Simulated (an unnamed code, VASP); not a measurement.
# MgB2 (P6/mmm) in two plane-wave programs

Wanted: the spread between two codes on one cell, functional and k mesh. The cell is taken from a series of runs on this material, whose earlier steps may have relaxed, scaled, displaced or heated it; both programs get it as it stands.

Method: plane waves, with VASP 6.6.1 beside it; HSE06, in the unnamed code.

## Step 1: The starting structure

It takes space group P6/mmm (No. 191, hexagonal). The conventional cell has a = 3.065 Å, b = 3.065 Å, c = 3.492 Å, α = 90.00°, β = 90.00°, γ = 120.00°. Mg has 12 B at 2.49 Å nearest. Nearest to B lie 3 B at 1.77 Å and 6 Mg at 2.49 Å. Farther neighbours are not listed.

Coordinates:

```xyz
3
Lattice="3.0653 0.0000 0.0000 -1.5326 2.6546 0.0000 0.0000 0.0000 3.4924" Properties=species:S:1:pos:R:3 pbc="T T T"
Mg    0.0000    0.0000    0.0000
B     1.5326    0.8849    1.7462
B     0.0000    1.7697    1.7462
```

## Step 2: VASP: single point, HSE06

A single point takes one fixed geometry, so differences don't come from the geometry; what else differs is listed under the comparison.

Lines of VASP's logs that name or quote its potential files are left out.

The run reads the wave functions of an earlier VASP run, which isn't shown here.

File INCAR:

```
SYSTEM = MgB2
PREC = Accurate
ENCUT = 420
EDIFF = 1E-06
NELM = 100
ISMEAR = -1
SIGMA = 0.05
LREAL = .FALSE.
ALGO = Normal
LHFCALC = .TRUE.
AEXX = 0.25
GGA = PE
HFSCREEN = 0.208
LASPH = .TRUE.
NBANDS = 10
PRECFOCK = Fast
LORBIT = 11
LWAVE = .FALSE.
LCHARG = .FALSE.
KPAR = 8
ISIF = 2
```

File POSCAR:

```
MgB2
1.0
    3.0652712323     -0.0000000289      0.0000000000
   -1.5326355911      2.6546027711      0.0000000000
    0.0000000000      0.0000000000      3.4923934746
Mg B
1 2
Direct
    0.0000000000      0.0000000000      0.0000000000
    0.6666666667      0.3333333333      0.5000000000
    0.3333333333      0.6666666667      0.5000000000
```

File KPOINTS:

```
Automatic mesh
0
Gamma
8 8 6
0 0 0
```

Potentials, in the order of the species: Mg and B (PBE family, release 64).

Run with:

```bash
$ mpirun -np 8 vasp_std
```

Numbers of over 12 decimals in the logs are rounded to 6 here.

The program printed:

```text
[banner, memory and clock lines left out]
running    8 mpi-ranks, on    1 nodes
 distrk:  each k-point on    1 cores,    8 groups
 distr:  one band on    1 cores,    1 groups

 POSCAR found type information on POSCAR MgB
 POSCAR found :  2 types and       3 ions
|                                                                             |
|           W    W    AA    RRRRR   N    N  II  N    N   GGGG   !!!           |
|           W    W   A  A   R    R  NN   N  II  NN   N  G    G  !!!           |
|           W    W  A    A  R    R  N N  N  II  N N  N  G       !!!           |
|           W WW W  AAAAAA  RRRRR   N  N N  II  N  N N  G  GGG   !            |
|           WW  WW  A    A  R   R   N   NN  II  N   NN  G    G                |
|           W    W  A    A  R    R  N    N  II  N    N   GGGG   !!!           |
|                                                                             |
|     For optimal performance we recommend to set                             |
|       NCORE = 2 up to number-of-cores-per-socket                            |
|     NCORE specifies how many cores store one orbital (NPAR=cpu/NCORE).      |
|     This setting can greatly improve the performance of VASP for DFT.       |
|     The default, NCORE=1 might be grossly inefficient on modern             |
|     multi-core architectures or massively parallel machines. Do your        |
|     Unfortunately you need to use the default for GW and RPA                |
|     calculations (for HF NCORE is supported but not extensively tested      |
|     yet).                                                                   |
|                                                                             |

 LDA part: xc-table for (Slater+PW92), standard interpolation
 found WAVECAR, reading the header
 POSCAR, INCAR and KPOINTS ok, starting setup
 FFT: planning ... GRIDC
 FFT: planning ... GRID_SOFT
 FFT: planning ... GRID
 reading WAVECAR
 the WAVECAR file was read successfully
 initial charge from wavefunction
 entering main loop
       N       E                     dE             d eps       ncg     rms          rms(c)
DAV:   1    -0.167308790280E+02   -0.16731E+02   -0.23174E-01   820   0.369E+00    0.395E-01
DAV:   2    -0.167354038720E+02   -0.45248E-02   -0.35967E-03   950   0.395E-01    0.274E-01
DAV:   3    -0.167344024798E+02    0.10014E-02   -0.95169E-04   896   0.167E-01    0.160E-01
DAV:   4    -0.167341275406E+02    0.27494E-03   -0.35979E-04   908   0.105E-01    0.902E-02
DAV:   5    -0.167340676069E+02    0.59934E-04   -0.79532E-05   956   0.537E-02    0.507E-02
DAV:   6    -0.167340492180E+02    0.18389E-04   -0.12967E-05   942   0.249E-02    0.288E-02
DAV:   7    -0.167340427842E+02    0.64339E-05   -0.29383E-06   874   0.131E-02    0.164E-02
DAV:   8    -0.167340406612E+02    0.21230E-05   -0.89605E-07   494   0.741E-03    0.935E-03
DAV:   9    -0.167340399490E+02    0.71219E-06   -0.31233E-07   460   0.426E-03
   1 F= -.16734040E+02 E0= -.16731942E+02  d E =-.419536E-02
```

OUTCAR, selected parts (step 2):

```text
ion  position               nearest neighbor table
   1  0.000  0.000  0.000-   2 2.49   3 2.49   2 2.49   3 2.49   3 2.49   3 2.49   2 2.49   2 2.49
                             2 2.49   2 2.49   3 2.49   3 2.49
   2  0.667  0.333  0.500-   3 1.77   3 1.77   3 1.77   1 2.49   1 2.49   1 2.49   1 2.49   1 2.49
                             1 2.49
   3  0.333  0.667  0.500-   2 1.77   2 1.77   2 1.77   1 2.49   1 2.49   1 2.49   1 2.49   1 2.49
                             1 2.49

  LATTYP: Found a hexagonal cell.
 ALAT       =     3.0652712323
 C/A-ratio  =     1.1393423974

 Subroutine GETGRP returns: Found 24 space group operations
 (whereof 24 operations were pure point group operations)

The static configuration has the point symmetry D_6h.

 Found     40 irreducible k-points:

   k-points           NKPTS =     40   k-points in BZ     NKDIM =    384   number of bands    NBANDS=     10

   dimension x,y,z NGX =    20 NGY =   20 NGZ =   24
   dimension x,y,z NGXF=    40 NGYF=   40 NGZF=   48

   ENCUT  =  420.0 eV  30.87 Ry    5.56 a.u.   5.12  5.12  5.84*2*pi/ulx,y,z

   NELECT =       8.0000    total number of electrons

 k-points in reciprocal lattice and weights: Automatic mesh
   0.00000000  0.00000000  0.00000000       0.003
   0.12500000  0.00000000  0.00000000       0.016
   0.25000000  0.00000000  0.00000000       0.016
   0.37500000  0.00000000  0.00000000       0.016
   0.50000000  0.00000000  0.00000000       0.008
   0.12500000  0.12500000  0.00000000       0.016
   0.25000000  0.12500000  0.00000000       0.031
   0.37500000  0.12500000  0.00000000       0.031
   0.25000000  0.25000000  0.00000000       0.016
[...]
0.25000000  0.25000000  0.50000000       0.016
   0.37500000  0.25000000  0.50000000       0.016

  exchange ACFDT corr.  =         0.00000000  see jH, gK, PRB 81, 115126

 average (electrostatic) potential at core
       1 -31.3136       2 -22.8689       3 -22.8689

 E-fermi :   5.2869

 k-point     1 :       0.0000    0.0000    0.0000
  band No.  band energies     occupation
      1      -8.9843      2.00000
      2       1.8794      2.00000
      3       5.4374      0.09407
      4       5.4374      0.09407
      5       7.4146      0.00000
      6      12.4108      0.00000
      7      12.4108      0.00000
    ...

 k-point     2 :       0.1250    0.0000    0.0000
  band No.  band energies     occupation
      1      -8.6816      2.00000
      2       2.1925      2.00000
      3       4.0102      2.00000
      4       4.7750      1.99993
      5       7.6690      0.00000
      6      12.1635      0.00000
      7      13.6496      0.00000
      8      15.1162      0.00000
      9      15.7902      0.00000
    ...

 k-point     3 :       0.2500    0.0000    0.0000
  band No.  band energies     occupation
      1      -7.7806      2.00000
      2       1.1986      2.00000
      3       3.1196      2.00000
      4       3.6402      2.00000
      5       8.4239      0.00000
      6      11.4240      0.00000
      7      13.2856      0.00000
      8      15.6679      0.00000
      9      16.4590      0.00000
    ...

  Total        0.3011096      0.3011096     -0.1490823      0.0000000     -0.0000000     -0.0000000
  in kB       16.9763233     16.9763233     -8.4051430      0.0000000     -0.0000000     -0.0000000
  external PRESSURE =       8.5158345 kB  Pullay stress =       0.0000000 kB

  energy-cutoff  :      420.00
  volume of cell :       28.42
      direct lattice vectors                 reciprocal lattice vectors
     3.065271232 -0.000000029  0.000000000     0.326235406  0.188352095  0.000000000
    -1.532635591  2.654602771  0.000000000     0.000000004  0.376704197  0.000000000
     0.000000000  0.000000000  3.492393475     0.000000000  0.000000000  0.286336579

 POSITION                                       TOTAL-FORCE (eV/Angst)
 -----------------------------------------------------------------------------------
      0.00000      0.00000      0.00000         0.000000      0.000000      0.000000
      1.53264      0.88487      1.74620         0.000000     -0.000000      0.000000
      0.00000      1.76974      1.74620        -0.000000      0.000000      0.000000
 -----------------------------------------------------------------------------------
    total drift:                               -0.000000     -0.000000     -0.000001

  FREE ENERGIE OF THE ION-ELECTRON SYSTEM (eV)
  ---------------------------------------------------
  free  energy   TOTEN  =       -16.7340399490 eV

  energy  without entropy=      -16.7298445876  energy(sigma->0) =      -16.73194227

 total charge
# of ion       s       p       d       tot
------------------------------------------
    1        0.160   0.185   0.057   0.402
    2        0.694   1.252   0.000   1.947
    3        0.694   1.252   0.000   1.947
--------------------------------------------------
tot          1.549   2.689   0.057   4.296

[... 3 further parts left out ...]
```

The k-mesh is coarse for a metal.

The run ends at a pressure of 0.85 GPa.

[end of part 1 of 2]

[Lines on the potential files, build, host, timing and source positions are cut from VASP's logs without a mark.]

[Logs are printed without paths, hosts, clocks, repeated set-up lines and the standing remarks that a program may print on its own settings, such as how far it seeks lower states.]

[Hosts, paths, dates, database ids (printed as entryN), source tags and the programs' standing remarks are cut or masked in the printed files.]

[VASP runs that did not converge can be left out without a line of their own.]
